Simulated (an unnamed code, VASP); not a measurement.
## Cross-check of Y between VASP and the unnamed code

One calculation is typed for both programs; each brings its own data sets. How far apart do they land? The two relaxations start from unlike cells of this crystal (the structure described is the unnamed code's start), so only their ends are compared.

Method: plane waves, with VASP 6.6.1 beside it; BLYP with D3(BJ), in the unnamed code.

## Step 1: Starting point

The structure is hexagonal, space group P6_3/mmc (No. 194). The conventional cell has a = 3.647 Å, b = 3.647 Å, c = 5.731 Å, α = 90.00°, β = 90.00°, γ = 120.00°. Nearest to Y lie 12 Y at 3.56 to 3.65 Å.

## Step 2: unnamed code: relaxation of cell and atoms, BLYP with D3(BJ)

The unnamed code runs on its default PAW (the set named soft_2) files.

The relaxed volume is the usual yardstick between codes: in a stiff, nearly cubic crystal its relative difference is about their pressure difference at one cell divided by the bulk modulus.

input.yaml reads:

```yaml
crystal:
  lattice:
    - [3.6474, 0.0, 0.0]
    - [-1.8237, 3.1587410578, 0.0]
    - [0.0, 0.0, 5.7306]
  atoms:
    - { symbol: "Y", position: [0.3333333333, 0.6666666667, 0.25] }
    - { symbol: "Y", position: [0.6666666667, 0.3333333333, 0.75] }
kpoints:
  mp_grid: { grid: [12, 12, 6] }
hamiltonian:
  xc: blyp
  dispersion: d3bj
scf:
  occupations: { method: gaussian, width: 0.1 }
output:
  forces: true
  stress: true
  eigenvalues: true
relax:
  adjacent_minimum: "off"
  f_tol: 0.005
  max_steps: 60
  cell: { stress_tol: 0.03 }
```

On the command line:

```console
> dft run input.yaml --threads 4 --pin off --max-ram 8192MiB --backend cpu --events-out ev --progress --plain --runs-dir out
```

Numbers of over 12 decimals in the logs are rounded to 6 here.

What it wrote:

```text
Engine: dft, aarch64-unknown-linux-gnu
Pseudopotentials: kind: paw
Pseudopotential: Y, paw, valence charge 11, recommended cutoff 420 eV (normal), Y.paw
Functional definition: BLYP
  parameter beta = 0.0042
  parameter a = 0.04918
  parameter b = 0.132
  parameter c = 0.2533
  parameter d = 0.349
  exchange = b88_x(beta = beta)
  correlation = lyp_c(a = a, b = b, c = c, d = d)
Crystal: 2 atoms, lattice volume = 66.023 Å³
Basis set: ecut = 420 eV, 1267 PW (Γ), exchange–correlation on 50×50×80 points (8 copies of the dense FFT grid, shifted against one another)
Bands: 15, of which v1, the nominal top of the filled ones, is band 11 counted from 1 (10 counted from 0)
Symmetry: 24 space group operations
Space group: P63/mmc (ITA 194), of the structure as read, at distance tolerance 4.0e-5 Å
k-points: 76 of 864
Non-local potential: Y, projectors of the file, l = 0: 3, l = 1: 2, l = 2: 2, l = 3: 1
PAW form: soft (Blöchl's): semilocal exchange-correlation on the pseudo side does not see the compensation charge
PAW frozen core: Y, regenerated for the run's functional, and the local potential with it (the file was generated under x = pbe(κ = 0.804, μ = 0.219515), c = pbe(β = 0.066725))
PAW one-centre angular grid: Y, 590 points (default); XC on 64 Gauss nodes
Initial density: superposition of atomic densities (neutral atoms: chi_scale 0, normalization atom), corrected by the library's trained network
Initial wavefunctions: pseudopotential atomic-orbital guess
Functional: x = b88, c = lyp
SCF iter   1: F=—  HF=-7724.017515 eV  |F-HF|=—  |Δ(HF+E_count)|=         —  Δρ=3.79e-3  dr2=9.08e-3  ethr=1.77e-3  ⟨swp⟩=4.4  Hψ=4981  notcnv=0
preconditioner: auto → Kerker (q_TF=auto, 2.272 Å⁻¹)  [metal: Δε(μ)=0.011 eV  Ē_g=2.447 eV  σ=0.100 eV  W_gap=0.06  n_scr=22 (ndim 8)  ℏωp=11.2 eV  f_vac=0.000  D(μ)=3.92/eV (n_scr^D=34)]
SCF iter   2: F=—  HF=-7724.016798 eV  |F-HF|=—  |Δ(HF+E_count)|=   7.17e-4  Δρ=2.27e-3  dr2=3.86e-3  ethr=4.13e-5  ⟨swp⟩=1.9  Hψ=1945  notcnv=0
SCF iter   3: F=—  HF=-7724.016857 eV  |F-HF|=—  |Δ(HF+E_count)|=   5.96e-5  Δρ=6.16e-4  dr2=1.44e-4  ethr=1.75e-5  ⟨swp⟩=2.1  Hψ=1916  notcnv=0
SCF iter   4: F=—  HF=-7724.016866 eV  |F-HF|=—  |Δ(HF+E_count)|=   8.58e-6  Δρ=2.24e-4  dr2=4.25e-5  ethr=6.54e-7  ⟨swp⟩=2.0  Hψ=1968  notcnv=0
SCF iter   5: F=—  HF=-7724.016866 eV  |F-HF|=—  |Δ(HF+E_count)|=   5.19e-8  Δρ=7.36e-5  dr2=4.19e-6  ethr=1.93e-7  ⟨swp⟩=3.0  Hψ=1893  notcnv=0
SCF iter   6: F=—  HF=-7724.016866 eV  |F-HF|=—  |Δ(HF+E_count)|=   1.88e-7  Δρ=1.25e-5  dr2=1.13e-7  ethr=1.90e-8  ⟨swp⟩=2.1  Hψ=1823  notcnv=0
SCF iter   7: F=-7724.016866 eV  HF=-7724.016866 eV  |F-HF|=9.02e-10  |Δ(HF+E_count)|=   3.39e-8  Δρ=1.27e-6  dr2=1.52e-9  ethr=4.55e-10  ⟨swp⟩=5.5  Hψ=4564  notcnv=0
SCF 1 converged in 7 iterations: F = -7724.016866 eV  dr2 = 1.52e-9
  greatest PAW one-centre occupation: 0.994 electrons in one spin orbital (limit 2), on the Y atom at site 1 (counted from 0), in its partial waves of l = 0
relax step   1: F+E_penalty+E_count = -7724.01686584 eV  Δ(F+E_penalty+E_count) = +0.000e0 eV  max|allowed force component| = 5.782e-17 eV/Å  Δτ_max = 0.0000 Å  P = -3.236 GPa  Ω = 66.023 Å³  (7 SCF iters, dr2 threshold 1.00e-7 eV, accepted)
[...]
relax step   2: F+E_penalty+E_count = -7724.07646281 eV  Δ(F+E_penalty+E_count) = -5.960e-2 eV  max|allowed force component| = 4.626e-17 eV/Å  Δτ_max = 0.0000 Å  P = -0.080 GPa  Ω = 60.718 Å³  energy of the carried Pulay correction = +1.771e-4 eV  (5 SCF iters, dr2 threshold 2.00e-7 eV, accepted)
[...]
relax step   3: F+E_penalty+E_count = -7724.07654033 eV  Δ(F+E_penalty+E_count) = -7.752e-5 eV  max|allowed force component| = 1.018e-16 eV/Å  Δτ_max = 0.0000 Å  P = +0.014 GPa  Ω = 60.590 Å³  energy of the carried Pulay correction = +1.817e-4 eV  (3 SCF iters, dr2 threshold 7.88e-8 eV, accepted)
[...]
relax step   4: F+E_penalty+E_count = -7724.07654694 eV  Δ(F+E_penalty+E_count) = -6.611e-6 eV  max|allowed force component| = 6.708e-17 eV/Å  Δτ_max = 0.0000 Å  P = +0.007 GPa  Ω = 60.604 Å³  energy of the carried Pulay correction = +1.812e-4 eV  (3 SCF iters, dr2 threshold 2.36e-9 eV, accepted)
[...]
relax step   5: F+E_penalty+E_count = -7724.07634346 eV  Δ(F+E_penalty+E_count) = +2.035e-4 eV  max|allowed force component| = 6.708e-17 eV/Å  Δτ_max = 0.0000 Å  P = +0.008 GPa  Ω = 60.604 Å³  stress off target by 1.18e-2 GPa  SCF on the basis re-selected at this cell (its energy is not comparable with the rows above)  (5 SCF iters)
basis re-selected at this cell: Δ(F+E_penalty+E_count) = +2.035e-4 eV, ΔP = +0.001 GPa vs the last step (what re-selecting the basis moved, of the pressure what is left beyond the Pulay correction that the steps carried, after the strain that the cell walked since its last selection, with what the two solves' SCF thresholds leave and, on support functions, any second-order correction that the steps lacked; it is no measure of the basis error at this ecutwfc). The dense FFT grid was sized anew with the basis: this SCF ran on 24×24×40 points, the steps before it on 25×25×40, so part of this shift can come from that change (see relax.cell in the input reference). [rest of the remark cut]
SCF converged after 5 iterations
Free energy (F): -7724.076343 eV
Harris-Foulkes:  -7724.076343 eV  (|F-HF|=4.55e-12)
Internal energy: -7724.058053 eV  (E = F + TS)
E sigma→0 (E₀):  -7724.067198 eV
Entropy (-TS):   -0.018290 eV (-9.145 meV/atom)
Fermi energy:    10.782338 eV
--- Per-component energies (eV) ---
  E_band       = -211.367961
  E_kinetic    = 613.470540
  E_local      = -1174.062207  (includes V_loc(G=0)·N_el)
  E_nonlocal   = 101.824187
  E_hartree    = 373.527984
  E_xc         = -342.150375
  E_vxc        = -391.917861  (∫ρ·V_xc dr)
  E_paw        = -5681.515612  (= ΣΔE_a)
  E_vpaw       = -107.738587  (= ΣTr[D̂ρ^β])
  E_aug_tail   = 0.000005  (compensation charges beyond the density's cutoff)
  E_ewald      = -1613.501510
  E_disp       = -1.806220  (pairwise vdW)
  E_core_change = 0.155155  (= ΣΔE_core)
  E_smearing   = -0.018290  (= −TS)
  E_closure    = 0.000000  (closes the sum)
  Σ components = -7724.076343   (vs F -7724.076343, Δ=0.00e0)
--- Forces (eV/Å), atoms counted from 1 ---
  atom   1  Y     -0.00000000     0.00000000     0.00000000
  atom   2  Y      0.00000000    -0.00000000    -0.00000000
  max |Σ_I F_I| component: 1.39e-17 eV/Å
--- Stress (GPa, compression-positive) ---
        0.011821       0.000000      -0.000000
        0.000000       0.011821       0.000000
        0.000000       0.000000      -0.000106
  P = ⅓ Tr σ = 0.0078 GPa (0.078 kbar)
--- Band table (eV; the first three rows and the last of 76) ---
  k-point 0: bands = [... 7 lower, -11.4408, 6.0889, 8.8135, 12.1329, 12.4671, 12.4671, 12.9102, 13.1492]
  k-point 1: bands = [... 7 lower, -11.4973, 6.2898, 8.7354, 11.8758, 12.3558, 12.3558, 12.7198, 12.9748]
  k-point 2: bands = [... 7 lower, -11.5278, 6.8504, 8.3616, 11.5878, 12.2496, 12.2679, 12.2679, 12.6344]
  k-point 75: bands = [... 7 lower, -11.5718, 10.3297, 10.3297, 10.3752, 10.3752, 11.2972, 11.2972, 13.6041]
--- Relaxed structure (4 steps of the walk, 4 accepted, 1 SCFs on fresh bases) ---
  F+E_penalty+E_count = -7724.07634346 eV   max|allowed force component| = 6.708e-17 eV/Å   (the final SCF, on the basis selected at the relaxed cell)
  cell:  # Å, volume = 60.6038 Å³
    - [3.560989, 0, 0]
    - [-1.780494, 3.083907, -3.5471133304730486e-18]
    - [0, -6.435186449212824e-18, 5.518586]
  atoms:
    - { symbol: Y, position: [0.333333, 0.666667, 0.25] }
    - { symbol: Y, position: [0.666667, 0.333333, 0.750000] }
```

It took 4.2 s on 4 threads of Arm Neoverse V2, shared host; peak memory 0.39 GiB.

In the SCF lines HF is the Harris–Foulkes energy and dr2 the Hartree energy of the density residual, in eV; the loop may stop once dr2 is under the threshold and the program's other checks hold. Hψ counts applications of the Hamiltonian.

## Step 3: VASP: relaxation of cell and atoms, BLYP with D3(BJ)

Its own start cell and the same functional (in two slightly different forms), mesh and smearing now go to VASP, with its own data sets.

Lines of VASP's logs that name or quote its potential files are left out.

INCAR reads:

```
SYSTEM = Y
PREC = Accurate
ENCUT = 500
EDIFF = 1E-07
NELM = 120
ISMEAR = 0
SIGMA = 0.1
LREAL = .FALSE.
ALGO = Normal
GGA = B5
ALDAX = 1
AGGAX = 1
AGGAC = 1
ALDAC = 0
IVDW = 12
VDW_S6 = 1
VDW_S8 = 2.6996
VDW_A1 = 0.4298
VDW_A2 = 4.2359
NBANDS = 17
LASPH = .TRUE.
LORBIT = 11
LWAVE = .FALSE.
LCHARG = .FALSE.
ISIF = 3
IBRION = 2
NSW = 80
EDIFFG = -0.005
GGA_COMPAT = .FALSE.
NELMIN = 4
```

POSCAR reads:

```
Y
1.0
    3.5584527593      0.0000000000      0.0000000000
   -1.7792263796      3.0817104342      0.0000000000
    0.0000000000      0.0000000000      5.5160984516
Y
2
Direct
    0.3333331749      0.6666666666      0.2500000000
    0.6666665083      0.3333333332      0.7500000000
```

KPOINTS reads:

```
Automatic mesh
0
Gamma
12 12 6
0 0 0
```

PAW data sets: Y_sv (PBE family, release 64).

On the command line:

```console
> mpirun -np 1 vasp_std
```

What it wrote:

```text
[banner, memory and clock lines left out]
running    1 mpi-ranks, on    1 nodes
 distrk:  each k-point on    1 cores,    1 groups
 distr:  one band on    1 cores,    1 groups

 POSCAR found type information on POSCAR Y
 POSCAR found :  1 types and       2 ions
|                                                                             |
|               ----> ADVICE to this user running VASP <----                  |
|                                                                             |
|     You enforced a specific xc type in the INCAR file but a different       |
|     [... a line on the potential file left out ...]
|     I HOPE YOU KNOW WHAT YOU ARE DOING!                                     |
|                                                                             |

 LDA part: xc-table for (Slater(with rela. corr.)+VWN5), standard interpolation
 POSCAR, INCAR and KPOINTS ok, starting setup
 FFT: planning ... GRIDC
 FFT: planning ... GRID_SOFT
 FFT: planning ... GRID
 WAVECAR not read
 entering main loop
       N       E                     dE             d eps       ncg     rms          rms(c)
DAV:   1     0.886791666040E+02    0.88679E+02   -0.11313E+04  2584   0.121E+03
DAV:   2    -0.381154326253E+01   -0.92491E+02   -0.91219E+02  3270   0.263E+02
DAV:   3    -0.108862340598E+02   -0.70747E+01   -0.70039E+01  4585   0.440E+01
DAV:   4    -0.110628495075E+02   -0.17662E+00   -0.17641E+00  3184   0.719E+00
DAV:   5    -0.110666841676E+02   -0.38347E-02   -0.38342E-02  3691   0.818E-01    0.334E+01
DAV:   6    -0.108389459811E+02    0.22774E+00   -0.34255E-01  2774   0.386E+00    0.206E+01
DAV:   7    -0.108299147738E+02    0.90312E-02   -0.64518E-01  3468   0.487E+00    0.172E+00
DAV:   8    -0.108215115728E+02    0.84032E-02   -0.12466E-01  3270   0.211E+00    0.776E-01
DAV:   9    -0.108209148025E+02    0.59677E-03   -0.36442E-03  3789   0.385E-01    0.339E-01
DAV:  10    -0.108210051982E+02   -0.90396E-04   -0.92574E-04  2959   0.266E-01    0.129E-01
DAV:  11    -0.108210045839E+02    0.61422E-06   -0.45422E-05  3880   0.480E-02    0.275E-02
DAV:  12    -0.108210124916E+02   -0.79076E-05   -0.22324E-05  2994   0.387E-02    0.338E-02
DAV:  13    -0.108210112102E+02    0.12814E-05   -0.45466E-06  3037   0.183E-02    0.232E-03
DAV:  14    -0.108210111640E+02    0.46166E-07   -0.43520E-07  3595   0.399E-03
   1 F= -.12630449E+02 E0= -.12621249E+02  d E =-.126304E+02
 curvature:   0.00 expect dE= 0.000E+00 dE for cont linesearch  0.000E+00
 trial: gam= 0.00000 g(F)=  0.576E-40 g(S)=  0.740E-05 ort = 0.000E+00 (trialstep = 0.100E+01)
 search vector abs. value=  0.740E-05
 bond charge predicted
       N       E                     dE             d eps       ncg     rms          rms(c)
DAV:   1    -0.108197550558E+02    0.12562E-02   -0.18621E-03  3754   0.272E-01    0.688E-02
DAV:   2    -0.108196742891E+02    0.80767E-04   -0.22140E-04  3521   0.942E-02    0.316E-02
DAV:   3    -0.108196559526E+02    0.18337E-04   -0.16330E-04  4163   0.614E-02    0.183E-02
DAV:   4    -0.108196594565E+02   -0.35039E-05   -0.11334E-05  3148   0.186E-02    0.871E-03
DAV:   5    -0.108196627841E+02   -0.33276E-05   -0.10199E-05  4491   0.108E-02    0.444E-03
DAV:   6    -0.108196626778E+02    0.10629E-06   -0.19082E-07  2282   0.232E-03    0.277E-03
DAV:   7    -0.108196625801E+02    0.97705E-07   -0.11311E-07  1926   0.281E-03
   2 F= -.12630447E+02 E0= -.12621247E+02  d E =0.232504E-05
 trial-energy change:    0.000002  1 .order   -0.000001   -0.000007    0.000005
 step:   0.6205(harm=  0.6205)  dis= 0.00000  next Energy=   -12.630451 (dE=-0.230E-05)
 reached required accuracy - stopping structural energy minimisation
```

Hardware: 1 MPI rank of Intel Xeon Platinum 8559C (Emerald Rapids), shared host.

OUTCAR, selected parts (step 3):

```text
ion  position               nearest neighbor table
   1  0.333  0.667  0.250-   2 3.44   2 3.44   2 3.44   2 3.44   2 3.44   2 3.44
   2  0.667  0.333  0.750-   1 3.44   1 3.44   1 3.44   1 3.44   1 3.44   1 3.44

  LATTYP: Found a hexagonal cell.
 ALAT       =     3.5584527593
 C/A-ratio  =     1.5501395760

 Subroutine GETGRP returns: Found 24 space group operations
 (whereof 12 operations were pure point group operations)

The static configuration has the point symmetry D_3d.
 The point group associated with its full space group is D_6h.

 Found     76 irreducible k-points:

   k-points           NKPTS =     76   k-points in BZ     NKDIM =     76   number of bands    NBANDS=     17

   dimension x,y,z NGX =    28 NGY =   28 NGZ =   40
   dimension x,y,z NGXF=    56 NGYF=   56 NGZF=   80

   ENCUT  =  500.0 eV  36.75 Ry    6.06 a.u.   6.49  6.49 10.06*2*pi/ulx,y,z

   NELECT =      22.0000    total number of electrons

 k-points in reciprocal lattice and weights: Automatic mesh
   0.00000000  0.00000000  0.00000000       0.001
   0.08333333  0.00000000  0.00000000       0.007
   0.16666667 -0.00000000  0.00000000       0.007
   0.25000000  0.00000000  0.00000000       0.007
   0.33333333 -0.00000000  0.00000000       0.007
   0.41666667  0.00000000  0.00000000       0.007
   0.50000000  0.00000000  0.00000000       0.003
   0.08333333  0.08333333  0.00000000       0.007
   0.16666667  0.08333333  0.00000000       0.014
[...]
0.33333333  0.25000000  0.50000000       0.014
   0.33333333  0.33333333  0.50000000       0.002

 Edisp (eV)   -1.80944

 average (electrostatic) potential at core
       1 -36.8171       2 -36.8171

 E-fermi :   3.9317

 k-point     1 :       0.0000    0.0000    0.0000
  band No.  band energies     occupation
    ...
      6     -18.3260      2.00000
      7     -18.3260      2.00000
      8     -18.2690      2.00000
      9      -0.7837      2.00000
     10       1.9500      2.00000
     11       5.3105      0.00000
     12       5.6091      0.00000
     13       5.6091      0.00000
     14       6.0493      0.00000
     15       6.2917      0.00000
    ...

 k-point     2 :       0.0833    0.0000    0.0000
  band No.  band energies     occupation
    ...
      6     -18.3597      2.00000
      7     -18.3297      2.00000
      8     -18.2770      2.00000
      9      -0.6228      2.00000
     10       2.0967      2.00000
     11       5.0809      0.00000
     12       5.2456      0.00000
     13       5.7580      0.00000
     14       6.1246      0.00000
     15       6.3200      0.00000
    ...

 k-point     3 :       0.1667   -0.0000    0.0000
  band No.  band energies     occupation
    ...
      6     -18.4493      2.00000
      7     -18.3407      2.00000
      8     -18.3009      2.00000
      9      -0.1651      2.00000
     10       2.4805      2.00000
     11       4.5330      0.00000
     12       4.6788      0.00000
     13       5.7650      0.00000
     14       6.1796      0.00000
     15       6.1963      0.00000
    ...

 Edisp (eV)   -1.81078

  Total       0.00549     0.00549     0.00873     0.00000     0.00000     0.00000
  in kB       0.14556     0.14556     0.23150     0.00000     0.00000     0.00000
  external pressure =        0.17 kB  Pullay stress =        0.00 kB

  energy-cutoff  :      500.00
  volume of cell :       60.45
      direct lattice vectors                 reciprocal lattice vectors
     3.557487447 -0.000000000 -0.000000000     0.281097267  0.162291586 -0.000000000
    -1.778743723  3.080874449 -0.000000000     0.000000000  0.324583172 -0.000000000
    -0.000000000  0.000000000  5.515122417     0.000000000  0.000000000  0.181319638

 POSITION                                       TOTAL-FORCE (eV/Angst)
 -----------------------------------------------------------------------------------
     -0.00000      2.05392      1.37878         0.000000      0.000000      0.000000
      1.77874      1.02696      4.13634        -0.000000     -0.000000     -0.000000
 -----------------------------------------------------------------------------------
    total drift:                                0.000807     -0.000002     -0.000000

  FREE ENERGIE OF THE ION-ELECTRON SYSTEM (eV)
  ---------------------------------------------------
  free  energy   TOTEN  =       -12.6304465287 eV

  energy  without entropy=      -12.6120467455  energy(sigma->0) =      -12.62124664

 reached required accuracy - stopping structural energy minimisation

 total charge
# of ion       s       p       d       f       tot
--------------------------------------------------
    1        2.300   6.239   1.043   0.009   9.591
    2        2.300   6.239   1.043   0.009   9.591
--------------------------------------------------
tot          4.601  12.478   2.085   0.018  19.181

[... 3 further parts left out ...]
```

Dispersion corrections of this kind ignore metallic screening and tend to overbind metals.

## Step 4: Differences

Known differences besides the potentials themselves: the cutoff is 420 eV in the unnamed code and 500 eV in VASP; the unnamed code makes its cores anew for this functional, VASP keeps those of its PBE data sets; VASP's log shows a relativistic correction to its local exchange, the unnamed code's none; the unnamed code adds a Pulay correction to the stress that steers its cell, VASP none. Total energies have different zeros and are not compared.

Compared:

```tsv
quantity	unnamed code	VASP	difference
volume (Å³)	60.60	60.45	+0.26 %
edge a after relaxation, in the typed setting (Å)	3.561	3.558	+0.10 %
edge c after relaxation, in the typed setting (Å)	5.519	5.515	+0.06 %
```

## Step 5: Outcome

* difference in volume (relaxation of cell and atoms, BLYP with D3(BJ)): 0.26 %

**Reading.** The difference in volume is 0.26 % (relaxation of cell and atoms, BLYP with D3(BJ)), within the 1.2 % picked in this series as the mark of a large difference, as far as the stopping tolerances let one tell. 1 further pair of this series is not shown here. How closely two codes agree says nothing of how well the functional describes the real material.

[Lines on the potential files, build, host, timing and source positions are cut from VASP's logs without a mark.]

[Logs are printed without paths, hosts, clocks, repeated set-up lines and the standing remarks that a program may print on its own settings, such as how far it seeks lower states.]

[Hosts, paths, dates, database ids (printed as entryN), source tags and the programs' standing remarks are cut or masked in the printed files.]

[VASP runs that did not converge can be left out without a line of their own.]
